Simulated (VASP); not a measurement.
# Ta3Ru (Cmmm) in VASP: further runs, part 2 of 2

VASP 6.6.1.

**4. Single point, PBEsol (strain +0.015 along x and y, -0.030 along z)**

Contents of INCAR:

```
ALGO     = Fast           # electronic algorithm
EDIFF    = 1E-6           # SCF threshold, eV
ENCUT    = 520            # plane-wave cutoff, eV
GGA      = PS             # functional
ISIF     = 2              # what is computed and relaxed
ISMEAR   = 0              # smearing method
LASPH    = T              # aspherical terms in the spheres
LCHARG   = F              # write CHGCAR
LREAL    = F              # projectors in reciprocal space
LWAVE    = F              # write WAVECAR
NBANDS   = 32             # bands
NELM     = 60             # most SCF steps
PREC     = Accurate       # precision mode
SIGMA    = 0.15           # smearing width, eV
```

Contents of KPOINTS:

```
k-points
0
Gamma
  18 18 6
```

Contents of POSCAR:

```
Ta3Ru
1.0
    1.6591416286     -2.3528176533      0.0000000000
    1.6591416286      2.3528176533      0.0000000000
    0.0000000000      0.0000000000      8.4833991386
Ta Ru
3 1
Direct
    0.5000000000      0.5000000000      0.7635524487
    0.0000000000      0.0000000000      0.5000000000
    0.5000000000      0.5000000000      0.2364475513
    0.0000000000      0.0000000000      0.0000000000
```

Potentials or basis: VASP PAW PBE potentials, release 64 (Ta_pv, Ru_pv).

Started as:

```bash
$ cat potpaw_PBE.64/Ta_pv/POTCAR potpaw_PBE.64/Ru_pv/POTCAR > POTCAR
$ mpirun -np 1 vasp_std > vasp.out
```

OUTCAR:

```text
EDIFF = 1E-6
   ENCUT = 520
   GGA = PS
   ISIF = 2
   ISMEAR = 0
   LASPH = T
   LREAL = F
   NELM = 60
   PREC = Accurate

 ion  position               nearest neighbor table
   1  0.500  0.500  0.764-   4 2.60   4 2.60   2 2.78   2 2.78   4 3.09   4 3.09   2 3.25   2 3.25

   2  0.000  0.000  0.500-   1 2.78   3 2.78   1 2.78   3 2.78   1 3.25   3 3.25   1 3.25   3 3.25

   3  0.500  0.500  0.236-   4 2.60   4 2.60   2 2.78   2 2.78   4 3.09   4 3.09   2 3.25   2 3.25

[... 1043 lines left out ...]

  FORCE on cell =-STRESS in cart. coord.  units (eV):
  Direction    XX          YY          ZZ          XY          YZ          ZX
  --------------------------------------------------------------------------------------
  -------------------------------------------------------------------------------------
  Total        0.6978547     -1.5311656      2.5236683      0.0000000      0.0000000      0.0000000
  in kB       16.8812262    -37.0391595     61.0479706      0.0000000      0.0000000      0.0000000
  external PRESSURE =      13.6300124 kB  Pullay stress =       0.0000000 kB

 VOLUME and BASIS-vectors are now :
 -----------------------------------------------------------------------------
  energy-cutoff  :      520.00
  volume of cell :       66.23
      direct lattice vectors                 reciprocal lattice vectors
     1.659141629 -2.352817653  0.000000000     0.301360650 -0.212511156  0.000000000
     1.659141629  2.352817653  0.000000000     0.301360650  0.212511156  0.000000000
     0.000000000  0.000000000  8.483399139     0.000000000  0.000000000  0.117877278

 POSITION                                       TOTAL-FORCE (eV/Angst)
 -----------------------------------------------------------------------------------
      1.65914      0.00000      6.47752         0.000000     -0.000000     -0.027235
      0.00000      0.00000      4.24170         0.000000      0.000000      0.000000
      1.65914      0.00000      2.00588         0.000000     -0.000000      0.027235
      0.00000      0.00000      0.00000         0.000000     -0.000000      0.000000
 -----------------------------------------------------------------------------------
    total drift:                                0.000000     -0.000000      0.000000

  FREE ENERGIE OF THE ION-ELECTRON SYSTEM (eV)
  ---------------------------------------------------
  free  energy   TOTEN  =       -48.1772568184 eV

  energy  without entropy=      -48.1356440300  energy(sigma->0) =      -48.15645042
```

Run time: 6 min. Hardware: 1 thread of Intel Xeon 6975P-C (Granite Rapids), shared host; peak memory 0.7 GiB.

What came out:

| Property | Result |
| --- | --- |
| Free energy | -48.1773 eV |
| Pressure | 1.4 GPa |
| Largest force | 0.027 eV/Å |
| Band gap on the k mesh | zero (an odd number of electrons rules out a gap without spin polarisation) |

Forces in eV/Å, atoms in the order of the input:
```
Ta   0.000  0.000 -0.027
Ta   0.000  0.000  0.000
Ta   0.000  0.000  0.027
Ru   0.000  0.000  0.000
```

Levels at points of the mesh, in eV from the Fermi level:
| k point | band 19 | band 20 | band 21 | band 22 | band 23 | band 24 | band 25 | band 26 | band 27 | band 28 |
| --- | --- | --- | --- | --- | --- | --- | --- | --- | --- | --- |
| (0.00, 0.00, 0.00) | -1.43 | -1.34 | -1.01 | -0.79 | -0.58 | 0.18 | 0.57 | 1.15 | 1.71 | 2.66 |
| (0.50, 0.00, 0.00) | -2.11 | -1.52 | -1.41 | -1.16 | -0.14 | 0.18 | 1.34 | 1.46 | 2.79 | 3.10 |
| (0.50, 0.50, 0.00) | -2.76 | -2.60 | -0.19 | -0.07 | 0.49 | 0.92 | 0.97 | 1.85 | 3.90 | 4.38 |
| (0.00, 0.00, 0.50) | -1.71 | -1.45 | -0.58 | -0.35 | -0.22 | 0.24 | 0.56 | 0.68 | 1.34 | 1.39 |
| (0.50, 0.00, 0.50) | -1.73 | -1.52 | -0.78 | -0.52 | -0.13 | 0.33 | 0.35 | 0.63 | 3.07 | 3.32 |
| (0.50, 0.50, 0.50) | -3.57 | -1.48 | -0.70 | -0.59 | 0.85 | 0.97 | 2.87 | 3.07 | 3.16 | 3.78 |

Caveat: the cell differs from its parent crystal (strain +0.015 along x and y, -0.030 along z); the stress differs along the axes, from -4 to 6 GPa; the PAW data sets were made with another functional, which shifts forces and pressure a little; spin-orbit coupling is left out, which moves the levels of the heavy elements.

**5. Single point, PBEsol (strain +0.000 along x and y, +0.015 along z)**

Contents of INCAR:

```
SYSTEM = Ta3Ru
  PREC = Accurate
  ENCUT = 520
  EDIFF = 1E-6
  ISMEAR = 0
  SIGMA = 0.15
  LREAL = .False.
  LASPH = .True.
  NELM = 60
  ALGO = Fast
  ISIF = 2
  LWAVE = .False.
  LCHARG = .True.
  GGA = PS
  LELF = .True.
  LVHAR = .True.
  NBANDS = 32
```

Contents of KPOINTS:

```
regular mesh
0
Gamma
  18 18 6
  0 0 0
```

Contents of POSCAR:

```
Ta3Ru
1.0
    1.6346222942     -2.3180469491      0.0000000000
    1.6346222942      2.3180469491      0.0000000000
    0.0000000000      0.0000000000      8.8769588924
Ta Ru
3 1
Direct
    0.5000000000      0.5000000000      0.7635524487
    0.0000000000      0.0000000000      0.5000000000
    0.5000000000      0.5000000000      0.2364475513
    0.0000000000      0.0000000000      0.0000000000
```

Started as:

```bash
$ cat potpaw_PBE.64/Ta_pv/POTCAR potpaw_PBE.64/Ru_pv/POTCAR > POTCAR
$ mpirun -np 1 vasp_std > vasp.out
```

Run time: 6.2 min. Hardware: 1 thread of Intel Xeon 6975P-C (Granite Rapids), shared host; peak memory 0.72 GiB.

It converged, with:

```
Free energy            : -48.2083 eV
Pressure               : -3.4 GPa
Largest force          : 0.055 eV/Å
Band gap on the k mesh : zero (an odd number of electrons rules out a gap without spin polarisation)
```

Forces in eV/Å, atoms in the order of the input:
```
Ta   0.000  0.000  0.055
Ta   0.000  0.000  0.000
Ta   0.000  0.000 -0.055
Ru   0.000  0.000  0.000
```

Stress tensor (GPa, compression positive):
```
-3.07  0.00  0.00
 0.00 -2.07  0.00
 0.00  0.00 -5.12
```

Levels at points of the mesh, in eV from the Fermi level:
```csv
k point,band 22,band 23,band 24,band 25,band 26,band 27
"(0.00, 0.00, 0.00)",-0.95,-0.39,-0.22,0.24,0.83,1.98
"(0.50, 0.00, 0.00)",-1.09,0.01,0.07,1.33,1.47,2.95
"(0.50, 0.50, 0.00)",0.00,0.66,1.18,1.19,1.70,3.24
"(0.00, 0.00, 0.50)",-0.52,-0.39,0.02,0.22,0.84,0.89
"(0.50, 0.00, 0.50)",-0.56,-0.16,0.33,0.33,0.65,3.28
"(0.50, 0.50, 0.50)",-0.50,0.56,1.19,2.39,2.91,3.00
```

Caveat: the cell differs from its parent crystal (strain +0.000 along x and y, +0.015 along z); the cell stands under tension; the PAW data sets were made with another functional, which shifts forces and pressure a little; spin-orbit coupling is left out, which moves the levels of the heavy elements.

**6. Single point, PBEsol (strain +0.015 along x and y, -0.015 along z)**

Contents of INCAR:

```
ALGO     = Fast           # electronic algorithm
EDIFF    = 1E-7           # SCF threshold, eV
ENCUT    = 520            # plane-wave cutoff, eV
GGA      = PS             # functional
ISIF     = 2              # what is computed and relaxed
ISMEAR   = 0              # smearing method
LASPH    = T              # aspherical terms in the spheres
LCHARG   = F              # write CHGCAR
LREAL    = F              # projectors in reciprocal space
LWAVE    = F              # write WAVECAR
NBANDS   = 32             # bands
NELM     = 80             # most SCF steps
PREC     = Accurate       # precision mode
SIGMA    = 0.15           # smearing width, eV
```

Contents of KPOINTS:

```
k-points
0
Gamma
  18 18 6
```

Contents of POSCAR:

```
Ta3Ru
1.0
    1.6591416286     -2.3528176533      0.0000000000
    1.6591416286      2.3528176533      0.0000000000
    0.0000000000      0.0000000000      8.6145857232
Ta Ru
3 1
Direct
    0.5000000000      0.5000000000      0.7635524487
    0.0000000000      0.0000000000      0.5000000000
    0.5000000000      0.5000000000      0.2364475513
    0.0000000000      0.0000000000      0.0000000000
```

Potentials or basis: VASP PAW PBE potentials, release 64 (Ta_pv, Ru_pv).

Started as:

```bash
$ cat potpaw_PBE.64/Ta_pv/POTCAR potpaw_PBE.64/Ru_pv/POTCAR > POTCAR
$ mpirun -np 1 vasp_std > vasp.out
```

OUTCAR:

```text
EDIFF = 1E-7
   ENCUT = 520
   GGA = PS
   ISIF = 2
   ISMEAR = 0
   LASPH = T
   LREAL = F
   NELM = 80
   PREC = Accurate

 ion  position               nearest neighbor table
   1  0.500  0.500  0.764-   4 2.63   4 2.63   2 2.81   2 2.81   4 3.11   4 3.11   2 3.27   2 3.27

   2  0.000  0.000  0.500-   1 2.81   3 2.81   1 2.81   3 2.81   1 3.27   3 3.27   1 3.27   3 3.27

   3  0.500  0.500  0.236-   4 2.63   4 2.63   2 2.81   2 2.81   4 3.11   4 3.11   2 3.27   2 3.27

   4  0.000  0.000  0.000-   1 2.63   3 2.63   1 2.63   3 2.63   1 3.11   3 3.11   1 3.11   3 3.11

  LATTYP: Found a base centered orthorhombic cell.
 ALAT       =     3.3182832572
 B/A-ratio  =     1.4180933157
 C/A-ratio  =     2.5960971549

  Lattice vectors:

 A1 = (   1.6591416286,  -2.3528176533,   0.0000000000)
 A2 = (   1.6591416286,   2.3528176533,   0.0000000000)
 A3 = (   0.0000000000,   0.0000000000,   8.6145857232)

Analysis of symmetry for initial positions (statically):
=====================================================================
 Subroutine PRICEL returns:
 Original cell was already a primitive cell.

 Routine SETGRP: Setting up the symmetry group for a
 base centered orthorhombic supercell.

 Subroutine GETGRP returns: Found  8 space group operations
 (whereof  8 operations were pure point group operations)
 out of a pool of  8 trial point group operations.

The static configuration has the point symmetry D_2h.

Analysis of symmetry for dynamics (positions and initial velocities):
=====================================================================
 Subroutine PRICEL returns:
 Original cell was already a primitive cell.

 Routine SETGRP: Setting up the symmetry group for a
 base centered orthorhombic supercell.

 Subroutine GETGRP returns: Found  8 space group operations
 (whereof  8 operations were pure point group operations)
 out of a pool of  8 trial point group operations.

The dynamic configuration has the point symmetry D_2h.

 Subroutine INISYM returns: Found  8 space group operations
 (whereof  8 operations are pure point group operations),
 and found     1 'primitive' translations

----------------------------------------------------------------------------------------

                                     Primitive cell

  volume of cell :      67.2568

  direct lattice vectors                    reciprocal lattice vectors
     1.659141629 -2.352817653  0.000000000     0.301360650 -0.212511156  0.000000000
     1.659141629  2.352817653  0.000000000     0.301360650  0.212511156  0.000000000
     0.000000000  0.000000000  8.614585723     0.000000000  0.000000000  0.116082193

  length of vectors
     2.878975834  2.878975834  8.614585723     0.368753621  0.368753621  0.116082193

  position of ions in fractional coordinates (direct lattice)
     0.500000000  0.500000000  0.763552449
     0.000000000  0.000000000  0.500000000
     0.500000000  0.500000000  0.236447551
     0.000000000  0.000000000  0.000000000

  ion indices of the primitive-cell ions
   primitive index   ion index
                 1           1
                 2           2
                 3           3
                 4           4

[... 24 lines left out ...]
 Found    364 irreducible k-points:

 Following reciprocal coordinates:
            Coordinates               Weight
  0.000000  0.000000  0.000000      1.000000
  0.055556  0.000000  0.000000      4.000000
  0.111111  0.000000  0.000000      4.000000
  0.166667  0.000000  0.000000      4.000000
  0.222222  0.000000  0.000000      4.000000
  0.277778 -0.000000  0.000000      4.000000
[... 16 lines left out ...]
 -0.277778  0.055556  0.000000      4.000000
 -0.222222  0.055556  0.000000      4.000000
 [... further k-points ...]
   k-points           NKPTS =    364   k-points in BZ     NKDIM =    364   number of bands    NBANDS=     32
   number of dos      NEDOS =    301   number of ions     NIONS =      4
   total plane-waves  NPLWV =  36864
   dimension x,y,z NGX =    24 NGY =   24 NGZ =   64
   dimension x,y,z NGXF=    48 NGYF=   48 NGZF=  128
   ions per type =               3   1
   NGX,Y,Z   is equivalent  to a cutoff of  13.86, 13.86, 12.35 a.u.
   NGXF,Y,Z  is equivalent  to a cutoff of  27.72, 27.72, 24.70 a.u.
 SYSTEM =  unknown system
   PREC   = accura    normal or accurate (medium, high low for compatibility)
   ISTART =      0    job   : 0-new  1-cont  2-samecut
   ICHARG =      2    charge: 1-file 2-atom 10-const
   ISPIN  =      1    spin polarized calculation?
   LNONCOLLINEAR =      F non collinear calculations
   LSORBIT =      F    spin-orbit coupling
   LASPH  =      T    aspherical Exc in radial PAW
   ENCUT  =  520.0 eV  38.22 Ry    6.18 a.u.   5.35  5.35 16.02*2*pi/ulx,y,z
   NELM   =     80;   NELMIN=  2; NELMDL= -5     # of ELM steps
   EDIFF  = 0.1E-06   stopping-criterion for ELM
   LREAL  =      F    real-space projection
   EDIFFG = 0.1E-05   stopping-criterion for IOM
   NSW    =      0    number of steps for IOM
   IBRION =     -1    ionic relax: 0-MD 1-quasi-New 2-CG
   NFREE  =      0    steps in history (QN), initial steepest desc. (CG)
   ISIF   =      2    stress and relaxation
   ISYM   =      2    0-nonsym 1-usesym 2-fastsym
   POTIM  = 0.5000    time-step for ionic-motion
   TEBEG  =    0.0;   TEEND  =   0.0 temperature during run
   PSTRESS=    0.0 pullay stress
   NELECT =      47.0000    total number of electrons
   NUPDOWN=      -1.0000    fix difference up-down
   EMIN   =  10.00;   EMAX   =-10.00  energy-range for DOS
   EFERMI =   0.00;   METHOD = LEGACY
   ISMEAR =     0;   SIGMA  =   0.15  broadening in eV -4-tet -1-fermi 0-gaus
   EFERMI_NEDOS =   21; number of points for ismear=-14 and -15
   IALGO  =     68    algorithm
   IMIX   =      4    mixing-type and parameters
     AMIX     =   0.40;   BMIX     =  1.00
     AMIX_MAG =   1.60;   BMIX_MAG =  1.00
  volume/ion in A,a.u.               =      16.81       113.47
  Fermi-wavevector in a.u.,A,eV,Ry     =   1.452765  2.745328 28.715457  2.110527
  Thomas-Fermi vector in A             =   2.570109
   LORBIT       =      0    0 simple, 1 ext, 2 COOP (PROOUT), +10 PAW based schemes
   GGA     = PS    functional components
   LHFCALC =     F    Hartree Fock is set to
   AEXX    =    0.0000 exact exchange contribution
   IVDW    =     0    specifies the selected vdW correction
   LEPSILON=     F    determine dielectric tensor
   LRPA    =     F    only Hartree local field effects (RPA)
 non-spin polarized calculation
 RMM-DIIS sequential band-by-band and
 Gauss-broadening in eV      SIGMA  =   0.15
  energy-cutoff  :      520.00
  volume of cell :       67.26
 maximum number of plane-waves:      1836
 NGX is ok and might be reduce to    24
   NGX = 11   NGY = 11   NGZ = 33

 number of electron      47.0000000 magnetization

 Free energy of the ion-electron system (eV)
  ---------------------------------------------------
  ext. energy  EPLUGINS =         0.00000000
  ---------------------------------------------------
  free energy    TOTEN  =       -48.19763631 eV

  energy without entropy =      -48.15375689  energy(sigma->0) =      -48.17569660

 E-fermi :   7.0385     XC(G=0): -13.0665

 val. band max:        7.0384722401   @ k =  -0.2778   0.1667   0.0000
 cond. band min:       7.0389768059   @ k =  -0.2778   0.2778   0.1667
 fundamental gap:      0.0005045657
 Fermi energy:         7.0385265507

 k-point     1 :       0.0000    0.0000    0.0000
  band No.  band energies     occupation
      1     -35.7774      2.00000
      2     -35.5667      2.00000
      3     -35.3763      2.00000
      4     -27.3105      2.00000
      5     -27.0407      2.00000
      6     -26.6691      2.00000
[... 829 lines left out ...]
     31      10.3914      0.00000
     32      10.7760      0.00000

 [... further k-points ...]

------------------------ aborting loop because EDIFF is reached ----------------------------------------

  FORCE on cell =-STRESS in cart. coord.  units (eV):
  Direction    XX          YY          ZZ          XY          YZ          ZX
  --------------------------------------------------------------------------------------
  -------------------------------------------------------------------------------------
  Total       -0.9807775     -2.3563918      0.1001232     -0.0000000      0.0000000      0.0000000
  in kB      -23.3638794    -56.1334790      2.3851139     -0.0000000      0.0000000      0.0000000
  external PRESSURE =     -25.7040815 kB  Pullay stress =       0.0000000 kB

 VOLUME and BASIS-vectors are now :
 -----------------------------------------------------------------------------
  energy-cutoff  :      520.00
  volume of cell :       67.26
      direct lattice vectors                 reciprocal lattice vectors
     1.659141629 -2.352817653  0.000000000     0.301360650 -0.212511156  0.000000000
     1.659141629  2.352817653  0.000000000     0.301360650  0.212511156  0.000000000
     0.000000000  0.000000000  8.614585723     0.000000000  0.000000000  0.116082193

 POSITION                                       TOTAL-FORCE (eV/Angst)
 -----------------------------------------------------------------------------------
      1.65914      0.00000      6.57769         0.000000      0.000000      0.018500
      0.00000      0.00000      4.30729         0.000000      0.000000      0.000000
      1.65914      0.00000      2.03690        -0.000000      0.000000     -0.018500
      0.00000      0.00000      0.00000         0.000000      0.000000      0.000000
 -----------------------------------------------------------------------------------
    total drift:                                0.000000     -0.000000      0.000000

  FREE ENERGIE OF THE ION-ELECTRON SYSTEM (eV)
  ---------------------------------------------------
  free  energy   TOTEN  =       -48.1976363117 eV

  energy  without entropy=      -48.1537568904  energy(sigma->0) =      -48.17569660
```

Run time: 6.6 min. Hardware: 1 thread of Intel Xeon 6975P-C (Granite Rapids), shared host; peak memory 0.7 GiB.

What came out:

- Free energy: -48.1976 eV
- Pressure: -2.6 GPa
- Largest force: 0.018 eV/Å
- Band gap on the k mesh: zero (an odd number of electrons rules out a gap without spin polarisation)

Forces in eV/Å, atoms in the order of the input:
```
Ta   0.000  0.000  0.018
Ta   0.000  0.000  0.000
Ta   0.000  0.000 -0.018
Ru   0.000  0.000  0.000
```

Caveat: the cell differs from its parent crystal (strain +0.015 along x and y, -0.015 along z); the stress differs along the axes, from -6 to 0 GPa; the PAW data sets were made with another functional, which shifts forces and pressure a little; spin-orbit coupling is left out, which moves the levels of the heavy elements.

**7. Summary**

| cell | further INCAR settings | gap on the mesh (eV) | pressure (GPa) | largest force (eV/Å) |
| --- | --- | --- | --- | --- |
| a = 2.751, b = 2.751, c = 8.877 Å, angles 90.0, 90.0, 109.6°, 4 atoms | ALGO = Fast; EDIFF = 1e-06; NBANDS = 32 | none | 11.6 | 0.06 |
| a = 2.794, b = 2.794, c = 8.615 Å, angles 90.0, 90.0, 109.6°, 4 atoms | ALGO = Fast; EDIFF = 1e-06; NBANDS = 32 | none | 12.2 | 0.15 |
| a = 2.879, b = 2.879, c = 8.483 Å, angles 90.0, 90.0, 109.6°, 4 atoms | ALGO = Fast; EDIFF = 1e-06; NBANDS = 32 | none | 1.4 | 0.03 |
| a = 2.836, b = 2.836, c = 8.877 Å, angles 90.0, 90.0, 109.6°, 4 atoms | ALGO = Fast; EDIFF = 1e-06; NBANDS = 32 | none | -3.4 | 0.06 |
| a = 2.879, b = 2.879, c = 8.615 Å, angles 90.0, 90.0, 109.6°, 4 atoms | ALGO = Fast; EDIFF = 1e-07; NBANDS = 32 | none | -2.6 | 0.02 |

Alike in all rows: task single point; level PBEsol; potentials or basis VASP PAW PBE potentials, release 64 (Ta_pv, Ru_pv); no spin polarisation; k mesh 18 × 18 × 6; cutoff (eV) 520; smearing gaussian 0.15 eV.

Caveats: the PAW data sets were made with another functional, which shifts forces and pressure a little; spin-orbit coupling is left out, which moves the levels of the heavy elements; the stress differs along the axes, from 7 to 15 GPa (at least some runs); the cell stands under pressure (at least some runs); the stress differs along the axes, from -4 to 6 GPa (at least some runs); the cell stands under tension (at least some runs); the stress differs along the axes, from -6 to 0 GPa (at least some runs).

Absolute energies hang on the potentials; compare differences alone.
